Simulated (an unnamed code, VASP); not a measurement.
## Li2S in two plane-wave programs

One calculation is typed for both programs; each brings its own data sets and cutoff. How far apart do they land?

Program: the unnamed code. Level of theory: plane waves, with VASP 6.6.1 beside it; relaxation of cell and atoms at PBE. Results are calculated unless marked as measured.

### Step 1. The starting structure

It takes space group Fm-3m (No. 225, cubic). The conventional cell has a = 5.723 Å, b = 5.723 Å, c = 5.723 Å, α = 90.00°, β = 90.00°, γ = 90.00°. Nearest to Li lie 4 S at 2.48 Å. Nearest to S lie 8 Li at 2.48 Å. Farther neighbours and most contacts between anions are not listed.

Coordinates:

```cif
data_structure
_symmetry_space_group_name_H-M 'Fm-3m'
_symmetry_Int_Tables_number 225
_cell_length_a 5.7230
_cell_length_b 5.7230
_cell_length_c 5.7230
_cell_angle_alpha 90.000
_cell_angle_beta 90.000
_cell_angle_gamma 90.000
_cell_volume 187.44
loop_
_atom_site_label
_atom_site_type_symbol
_atom_site_symmetry_multiplicity
_atom_site_Wyckoff_symbol
_atom_site_fract_x
_atom_site_fract_y
_atom_site_fract_z
_atom_site_occupancy
Li1 Li 8 c 0.25000 0.75000 0.75000 1
S1 S 4 a 0.00000 0.00000 0.00000 1
```

### Step 2. VASP: relaxation of cell and atoms, PBE

The relaxed volume is the usual yardstick between codes: its relative difference is about their pressure difference at one cell divided by the bulk modulus.

Lines of VASP's logs that name or quote its potential files are left out.

INCAR

```
SYSTEM = Li2S
PREC = Accurate
ENCUT = 700
EDIFF = 1E-06
NELM = 100
ISMEAR = -1
SIGMA = 0.05
LREAL = .FALSE.
ALGO = Normal
GGA = PE
NBANDS = 12
LORBIT = 11
LWAVE = .FALSE.
LCHARG = .FALSE.
KPAR = 2
IBRION = 2
NSW = 60
ISIF = 3
EDIFFG = -0.01
```

POSCAR

```
Li2S
1.0
    0.0000000000      2.8615000000      2.8615000000
    2.8615000000      0.0000000000      2.8615000000
    2.8615000000      2.8615000000      0.0000000000
Li S
2 1
Direct
    0.2500000000      0.2500000000      0.2500000000
    0.7500000000      0.7500000000      0.7500000000
    0.0000000000      0.0000000000      0.0000000000
```

KPOINTS

```
Automatic mesh
0
Gamma
6 6 6
0 0 0
```

PAW data sets: Li_sv and S (PBE family, release 64).

Run with:

```bash
> mpirun -np 2 vasp_std
```

Numbers of over 12 decimals in the logs are rounded to 6 here.

The program printed:

```text
[banner, memory and clock lines left out]
running    2 mpi-ranks, on    1 nodes
 distrk:  each k-point on    1 cores,    2 groups
 distr:  one band on    1 cores,    1 groups

 POSCAR found type information on POSCAR LiS
 POSCAR found :  2 types and       3 ions
 LDA part: xc-table for (Slater+PW92), standard interpolation
 POSCAR, INCAR and KPOINTS ok, starting setup
 FFT: planning ... GRIDC
 FFT: planning ... GRID_SOFT
 FFT: planning ... GRID
 WAVECAR not read
 entering main loop
       N       E                     dE             d eps       ncg     rms          rms(c)
DAV:   1     0.524195928325E+02    0.52420E+02   -0.64227E+03   384   0.119E+03
DAV:   2    -0.554575397180E+01   -0.57965E+02   -0.55340E+02   496   0.231E+02
DAV:   3    -0.120557675350E+02   -0.65100E+01   -0.64745E+01   692   0.536E+01
DAV:   4    -0.122933417117E+02   -0.23757E+00   -0.23746E+00   548   0.119E+01
DAV:   5    -0.122994883260E+02   -0.61466E-02   -0.61462E-02   564   0.162E+00    0.384E+00
DAV:   6    -0.119985389472E+02    0.30095E+00   -0.53953E-01   460   0.310E+00    0.287E+00
DAV:   7    -0.119832367435E+02    0.15302E-01   -0.14351E-01   512   0.181E+00    0.177E+00
DAV:   8    -0.119949088133E+02   -0.11672E-01   -0.33350E-02   528   0.107E+00    0.731E-01
DAV:   9    -0.119943433274E+02    0.56549E-03   -0.10779E-03   500   0.209E-01    0.444E-01
DAV:  10    -0.119946001333E+02   -0.25681E-03   -0.18315E-03   424   0.225E-01    0.281E-01
DAV:  11    -0.119945611125E+02    0.39021E-04   -0.13010E-04   552   0.796E-02    0.993E-02
DAV:  12    -0.119945624421E+02   -0.13296E-05   -0.33960E-06   500   0.153E-02    0.728E-02
DAV:  13    -0.119945632346E+02   -0.79245E-06   -0.13614E-05   488   0.195E-02    0.285E-03
DAV:  14    -0.119945632686E+02   -0.34041E-07   -0.61494E-07   308   0.744E-03
   1 F= -.11994563E+02 E0= -.11994563E+02  d E =-.119946E+02
 curvature:   0.00 expect dE= 0.000E+00 dE for cont linesearch  0.000E+00
 trial: gam= 0.00000 g(F)=  0.203E-48 g(S)=  0.112E-02 ort = 0.000E+00 (trialstep = 0.100E+01)
 search vector abs. value=  0.112E-02
 bond charge predicted
       N       E                     dE             d eps       ncg     rms          rms(c)
DAV:   1    -0.119972134815E+02   -0.26502E-02   -0.32591E-02   392   0.121E+00    0.329E-01
DAV:   2    -0.119956437770E+02    0.15697E-02   -0.52795E-03   532   0.482E-01    0.151E-01
DAV:   3    -0.119953841945E+02    0.25958E-03   -0.78465E-04   432   0.154E-01    0.835E-02
DAV:   4    -0.119953661210E+02    0.18074E-04   -0.44281E-05   624   0.437E-02    0.424E-02
DAV:   5    -0.119953639714E+02    0.21496E-05   -0.12953E-05   740   0.220E-02    0.161E-02
DAV:   6    -0.119953634301E+02    0.54131E-06   -0.54994E-07   316   0.780E-03
   2 F= -.11995363E+02 E0= -.11995363E+02  d E =-.800161E-03
 trial-energy change:   -0.000800  1 .order   -0.000788   -0.001118   -0.000458
 step:   1.5909(harm=  1.6953)  dis= 0.00000  next Energy=   -11.995501 (dE=-0.938E-03)
 bond charge predicted
       N       E                     dE             d eps       ncg     rms          rms(c)
DAV:   1    -0.119961865601E+02   -0.82259E-03   -0.11500E-02   388   0.717E-01    0.197E-01
DAV:   2    -0.119956347555E+02    0.55180E-03   -0.18644E-03   532   0.287E-01    0.906E-02
DAV:   3    -0.119955429677E+02    0.91788E-04   -0.27680E-04   432   0.913E-02    0.489E-02
DAV:   4    -0.119955377246E+02    0.52431E-05   -0.15715E-05   612   0.260E-02    0.248E-02
DAV:   5    -0.119955376047E+02    0.11991E-06   -0.42324E-06   688   0.130E-02
   3 F= -.11995538E+02 E0= -.11995538E+02  d E =-.974336E-03
 curvature:  -0.83 expect dE=-0.506E-05 dE for cont linesearch -0.506E-05
 trial: gam=-0.06845 g(F)=  0.820E-50 g(S)=  0.610E-05 ort = 0.826E-04 (trialstep = 0.112E+01)
 search vector abs. value=  0.334E-07
 reached required accuracy - stopping structural energy minimisation
```

From OUTCAR (step 2):

```text
ion  position               nearest neighbor table
   1  0.250  0.250  0.250-   3 2.48   3 2.48   3 2.48   3 2.48
   2  0.750  0.750  0.750-   3 2.48   3 2.48   3 2.48   3 2.48
   3  0.000  0.000  0.000-   2 2.48   2 2.48   2 2.48   1 2.48   2 2.48   1 2.48   1 2.48   1 2.48

  LATTYP: Found a face centered cubic cell.
 ALAT       =     5.7230000000

 Subroutine GETGRP returns: Found 48 space group operations
 (whereof 48 operations were pure point group operations)

The static configuration has the point symmetry O_h .

 Found     16 irreducible k-points:

   k-points           NKPTS =     16   k-points in BZ     NKDIM =     16   number of bands    NBANDS=     12

   dimension x,y,z NGX =    36 NGY =   36 NGZ =   36
   dimension x,y,z NGXF=    72 NGYF=   72 NGZF=   72

   ENCUT  =  700.0 eV  51.45 Ry    7.17 a.u.   8.73  8.73  8.73*2*pi/ulx,y,z

   NELECT =      12.0000    total number of electrons

 k-points in reciprocal lattice and weights: Automatic mesh
   0.00000000  0.00000000  0.00000000       0.005
   0.16666667  0.00000000  0.00000000       0.037
   0.33333333  0.00000000  0.00000000       0.037
   0.50000000  0.00000000  0.00000000       0.019
   0.16666667  0.16666667  0.00000000       0.028
   0.33333333  0.16666667  0.00000000       0.111
   0.50000000  0.16666667  0.00000000       0.111
  -0.33333333  0.16666667  0.00000000       0.111
  -0.16666667  0.16666667  0.00000000       0.056
[...]
-0.33333333  0.33333333  0.16666667       0.111
  -0.33333333  0.50000000  0.16666667       0.056

 average (electrostatic) potential at core
       1 -61.7884       2 -61.7884       3 -87.8315

 E-fermi :   2.5254

 k-point     1 :       0.0000    0.0000    0.0000
  band No.  band energies     occupation
    ...
      2     -42.6795      2.00000
      3      -9.5664      2.00000
      4       1.4544      2.00000
      5       1.4544      2.00000
      6       1.4544      2.00000
      7       5.7170      0.00000
      8       7.6837      0.00000
      9       7.6837      0.00000
     10       7.6837      0.00000
     11      12.6303      0.00000
    ...

 k-point     2 :       0.1667    0.0000    0.0000
  band No.  band energies     occupation
    ...
      2     -42.6823      2.00000
      3      -9.4685      2.00000
      4       0.5044      2.00000
      5       1.3083      2.00000
      6       1.3083      2.00000
      7       6.3807      0.00000
      8       8.0564      0.00000
      9       8.0564      0.00000
     10       8.2835      0.00000
     11      11.4003      0.00000
    ...

 k-point     3 :       0.3333    0.0000    0.0000
  band No.  band energies     occupation
    ...
      2     -42.6896      2.00000
      3      -9.2536      2.00000
      4      -0.8535      2.00000
      5       1.0579      2.00000
      6       1.0579      2.00000
      7       7.1909      0.00000
      8       8.2076      0.00000
      9       8.2076      0.00000
     10       9.3975      0.00000
     11      11.8761      0.00000
    ...

  Total       -0.0112493     -0.0112493     -0.0112493      0.0000000      0.0000000      0.0000000
  in kB       -0.3891423     -0.3891423     -0.3891423      0.0000000      0.0000000      0.0000000
  external PRESSURE =      -0.3891423 kB  Pullay stress =       0.0000000 kB

  energy-cutoff  :      700.00
  volume of cell :       46.32
      direct lattice vectors                 reciprocal lattice vectors
    -0.000000000  2.850357878  2.850357878    -0.175416569  0.175416569  0.175416569
     2.850357878 -0.000000000  2.850357878     0.175416569 -0.175416569  0.175416569
     2.850357878  2.850357878 -0.000000000     0.175416569  0.175416569 -0.175416569

 POSITION                                       TOTAL-FORCE (eV/Angst)
 -----------------------------------------------------------------------------------
      1.42518      1.42518      1.42518        -0.000000     -0.000000     -0.000000
      4.27554      4.27554      4.27554         0.000000      0.000000      0.000000
      0.00000      0.00000      0.00000         0.000000     -0.000000      0.000000
 -----------------------------------------------------------------------------------
    total drift:                                0.000000      0.000000      0.000000

  FREE ENERGIE OF THE ION-ELECTRON SYSTEM (eV)
  ---------------------------------------------------
  free  energy   TOTEN  =       -11.9955376047 eV

  energy  without entropy=      -11.9955376047  energy(sigma->0) =      -11.99553760

 reached required accuracy - stopping structural energy minimisation

 total charge
# of ion       s       p       d       tot
------------------------------------------
    1        2.022   0.057   0.000   2.078
    2        2.022   0.057   0.000   2.078
    3        1.302   2.491   0.000   3.793
--------------------------------------------------
tot          5.345   2.605   0.000   7.949

[... 3 further parts left out ...]
```

CONTCAR:

```
Li2S
   1.00000000000000
    -0.0000000000000000    2.8503578780241368    2.8503578780241368
     2.8503578780241368   -0.0000000000000000    2.8503578780241368
     2.8503578780241368    2.8503578780241368   -0.0000000000000000
  Li              S
     2     1
Direct
     0.2500000000000000    0.2500000000000000    0.2500000000000000
     0.7500000000000000    0.7500000000000000    0.7500000000000000
     0.0000000000000000    0.0000000000000000    0.0000000000000000
```

### Step 3. The unnamed code: relaxation of cell and atoms, PBE

The unnamed code runs on its default PAW (the set named soft_2) files.

The same cell, functional, mesh and smearing now go to the unnamed code, which takes its cutoff from its data sets.

input.yaml

```yaml
crystal:
  lattice:
    - [0.0, 2.8615, 2.8615]
    - [2.8615, 0.0, 2.8615]
    - [2.8615, 2.8615, 0.0]
  atoms:
    - { symbol: Li, position: [0.25, 0.25, 0.25] }
    - { symbol: Li, position: [0.75, 0.75, 0.75] }
    - { symbol: S, position: [0.0, 0.0, 0.0] }
hamiltonian:
  xc: pbe
  pseudopotentials: { kind: paw }
kpoints:
  mp_grid: { grid: [6, 6, 6] }
scf:
  occupations: { method: fermi_dirac, width: 0.05 }
relax:
  f_tol: 0.01
  max_steps: 60
  cell: { stress_tol: 0.05 }
output:
  forces: true
  stress: true
```

Run with:

```bash
> dft run input.yaml --threads 4 --pin off --max-ram 9216MiB --backend cpu --events-out ev --progress --plain --runs-dir out
```

The program printed:

```text
Engine: dft, aarch64-unknown-linux-gnu
Pseudopotentials: kind: paw
Pseudopotential: Li, paw, valence charge 3, recommended cutoff 420 eV (normal), Li.paw
Pseudopotential: S, paw, valence charge 6, recommended cutoff 420 eV (normal), S.paw
Functional definition: PBE
  parameter kappa = 0.804
  parameter beta = 0.066725
  exchange = pbe_x(kappa = kappa, mu = beta*pi^2/3)
  correlation = pbe_c(beta = beta)
Crystal: 3 atoms, lattice volume = 46.861 Å³
Basis set: ecut = 420 eV, 941 PW (Γ), exchange–correlation on 60×60×60 points (8 copies of the dense FFT grid, shifted against one another)
Bands: 10, of which v1, the nominal top of the filled ones, is band 6 counted from 1 (5 counted from 0)
Symmetry: 48 space group operations
Space group: Fm-3m (ITA 225), of the structure as read, at distance tolerance 3.6e-5 Å
k-points: 16 of 216
Non-local potential: Li, projectors of the file, l = 0: 3, l = 1: 2, l = 2: 1
Non-local potential: S, projectors of the file, l = 0: 2, l = 1: 2, l = 2: 2
PAW form: soft (Blöchl's): semilocal exchange-correlation on the pseudo side does not see the compensation charge
PAW one-centre angular grid: Li, 110 points (default); XC on 64 Gauss nodes
PAW one-centre angular grid: S, 110 points (default); XC on 64 Gauss nodes
Initial density: superposition of atomic densities (neutral atoms: chi_scale 0, normalization atom), corrected by the library's trained network
Initial wavefunctions: pseudopotential atomic-orbital guess
Functional: x = pbe(κ = 0.804, μ = 0.219515), c = pbe(β = 0.066725)
SCF iter   1: F=—  HF=-1315.505770 eV  |F-HF|=—  |Δ(HF+E_count)|=         —  Δρ=3.67e-4  dr2=7.10e-5  ethr=1.77e-3  ⟨swp⟩=5.0  Hψ=984  notcnv=0
preconditioner: auto → none  [insulator: Δε(μ)=3.401 eV  Ē_g=10.863 eV  σ=0.050 eV  W_gap=1.00  n_scr=8 (ndim 8)  ℏωp=15.3 eV  f_vac=0.002  D(μ)=0.00/eV (n_scr^D=0)  ε∞_Penn≈3.0]
SCF iter   2: F=—  HF=-1315.505588 eV  |F-HF|=—  |Δ(HF+E_count)|=   1.82e-4  Δρ=3.54e-4  dr2=9.42e-5  ethr=5.91e-7  ⟨swp⟩=2.4  Hψ=376  notcnv=0
SCF iter   3: F=—  HF=-1315.505575 eV  |F-HF|=—  |Δ(HF+E_count)|=   1.29e-5  Δρ=1.66e-4  dr2=1.78e-5  ethr=5.91e-7  ⟨swp⟩=2.4  Hψ=212  notcnv=0
SCF iter   4: F=—  HF=-1315.505590 eV  |F-HF|=—  |Δ(HF+E_count)|=   1.47e-5  Δρ=6.59e-5  dr2=3.25e-6  ethr=1.48e-7  ⟨swp⟩=2.0  Hψ=224  notcnv=0
SCF iter   5: F=—  HF=-1315.505589 eV  |F-HF|=—  |Δ(HF+E_count)|=   8.07e-7  Δρ=3.09e-5  dr2=7.11e-7  ethr=2.71e-8  ⟨swp⟩=1.6  Hψ=194  notcnv=0
SCF iter   6: F=-1315.505588 eV  HF=-1315.505589 eV  |F-HF|=6.05e-8  |Δ(HF+E_count)|=   2.05e-7  Δρ=1.05e-5  dr2=8.05e-8  ethr=8.33e-10  ⟨swp⟩=2.3  Hψ=550  notcnv=0
SCF 1 converged in 6 iterations: F = -1315.505588 eV  dr2 = 8.05e-8
  greatest PAW one-centre occupation: 1.000 electrons in one spin orbital (limit 2), on the Li atom at site 1 (counted from 0), in its partial waves of l = 0
relax step   1: F+E_penalty+E_count = -1315.50558849 eV  Δ(F+E_penalty+E_count) = +0.000e0 eV  max|allowed force component| = 1.079e-17 eV/Å  Δτ_max = 0.0000 Å  P = -0.361 GPa  Ω = 46.861 Å³  (6 SCF iters, dr2 threshold 1.00e-7 eV, accepted)
[...]
relax step   2: F+E_penalty+E_count = -1315.50601253 eV  Δ(F+E_penalty+E_count) = -4.240e-4 eV  max|allowed force component| = 3.701e-17 eV/Å  Δτ_max = 0.0000 Å  P = -0.128 GPa  Ω = 46.586 Å³  energy of the carried Pulay correction = +3.947e-6 eV  (3 SCF iters, dr2 threshold 3.00e-7 eV, accepted)
[...]
relax step   3: F+E_penalty+E_count = -1315.50607339 eV  Δ(F+E_penalty+E_count) = -6.086e-5 eV  max|allowed force component| = 6.168e-17 eV/Å  Δτ_max = 0.0000 Å  P = +0.002 GPa  Ω = 46.437 Å³  energy of the carried Pulay correction = +6.096e-6 eV  (4 SCF iters, dr2 threshold 4.08e-8 eV, accepted)
[...]
relax step   4: F+E_penalty+E_count = -1315.50606601 eV  Δ(F+E_penalty+E_count) = +7.387e-6 eV  max|allowed force component| = 4.009e-17 eV/Å  Δτ_max = 0.0000 Å  P = +0.002 GPa  Ω = 46.437 Å³  stress off target by 1.98e-3 GPa  SCF on the basis re-selected at this cell (its energy is not comparable with the rows above)  (4 SCF iters)
basis re-selected at this cell: Δ(F+E_penalty+E_count) = +7.387e-6 eV, ΔP = +0.000 GPa vs the last step (what re-selecting the basis moved, of the pressure what is left beyond the Pulay correction that the steps carried, after the strain that the cell walked since its last selection, with what the two solves' SCF thresholds leave and, on support functions, any second-order correction that the steps lacked; it is no measure of the basis error at this ecutwfc). The dense FFT grid was sized anew with the basis: this SCF ran on 27×27×27 points, the steps before it on 30×30×30, so part of this shift can come from that change (see relax.cell in the input reference). [rest of the remark cut]
SCF converged after 4 iterations
Free energy (F): -1315.506066 eV
Harris-Foulkes:  -1315.506066 eV  (|F-HF|=1.18e-11)
Internal energy: -1315.506066 eV  (E = F + TS)
E sigma→0 (E₀):  -1315.506066 eV
Fermi energy:    4.015969 eV
--- Per-component energies (eV) ---
  E_band       = -178.172560
  E_kinetic    = 152.610704
  E_local      = -369.662772  (includes V_loc(G=0)·N_el)
  E_nonlocal   = -38.086605
  E_hartree    = 112.331165
  E_xc         = -120.178739
  E_vxc        = -117.196062  (∫ρ·V_xc dr)
  E_paw        = -642.493129  (= ΣΔE_a)
  E_vpaw       = -30.500183  (= ΣTr[D̂ρ^β])
  E_aug_tail   = 0.000050  (compensation charges beyond the density's cutoff)
  E_ewald      = -410.026740
  E_smearing   = -0.000000  (= −TS)
  E_closure    = -0.000000  (closes the sum)
  Σ components = -1315.506066   (vs F -1315.506066, Δ=0.00e0)
--- Forces (eV/Å), atoms counted from 1 ---
  atom   1  Li    -0.00000000    -0.00000000    -0.00000000
  atom   2  Li     0.00000000     0.00000000    -0.00000000
  atom   3  S     -0.00000000     0.00000000    -0.00000000
  max |Σ_I F_I| component: 1.85e-17 eV/Å
--- Stress (GPa, compression-positive) ---
        0.001981      -0.000000      -0.000000
       -0.000000       0.001981      -0.000000
       -0.000000      -0.000000       0.001981
  P = ⅓ Tr σ = 0.0020 GPa (0.020 kbar)
--- Relaxed structure (3 steps of the walk, 3 accepted, 1 SCFs on fresh bases) ---
  F+E_penalty+E_count = -1315.50606601 eV   max|allowed force component| = 4.009e-17 eV/Å   (the final SCF, on the basis selected at the relaxed cell)
  cell:  # Å, volume = 46.4373 Å³
    - [0, 2.852850, 2.852850]
    - [2.852850, 0, 2.852850]
    - [2.852850, 2.852850, 0]
  atoms:
    - { symbol: Li, position: [0.25, 0.25, 0.25] }
    - { symbol: Li, position: [0.75, 0.75, 0.75] }
    - { symbol: S, position: [0, 0, 0] }
```

Run time: 0.72 s. Hardware: 4 threads of Arm Neoverse V2, shared host; peak memory 0.29 GiB; 2 s of CPU time.

### Step 4. Side by side

Known differences besides the potentials themselves: both relaxations stop at a tolerance, which leaves soft axes loose, and VASP keeps its plane-wave basis; the cutoff is 420 eV in the unnamed code and 700 eV in VASP; VASP leaves aspherical gradient terms in its spheres out (LASPH is not set), the unnamed code keeps them; the unnamed code adds a Pulay correction to the stress that steers its cell, VASP none. Total energies have different zeros and are not compared.

Both answers:

| quantity | unnamed code | VASP | difference |
| --- | --- | --- | --- |
| volume (Å³) | 46.44 | 46.32 | +0.26 % |
| edge a after relaxation, in the typed setting (Å) | 4.035 | 4.031 | +0.09 % |

The walks stopped with 0.00 GPa left in the unnamed code and -0.04 GPa in VASP; each walk ends within a tolerance, so the volume difference is uncertain by about these residues over the bulk modulus, most in soft cells.

### Step 5. Results

| Item | Value |
| --- | --- |
| difference in volume (relaxation of cell and atoms, PBE) | 0.26 % |

The difference in volume is 0.26 % (relaxation of cell and atoms, PBE), within the 1.2 % picked in this series as the mark of a large difference, as far as the stopping tolerances let one tell. How closely two codes agree says nothing of how well the functional describes the real material.

[Lines on the potential files, build, host, timing and source positions are cut from VASP's logs without a mark.]

[Logs are printed without paths, hosts, clocks, repeated set-up lines and the standing remarks that a program may print on its own settings, such as how far it seeks lower states.]

[Hosts, paths, dates, database ids (printed as entryN), source tags and the programs' standing remarks are cut or masked in the printed files.]
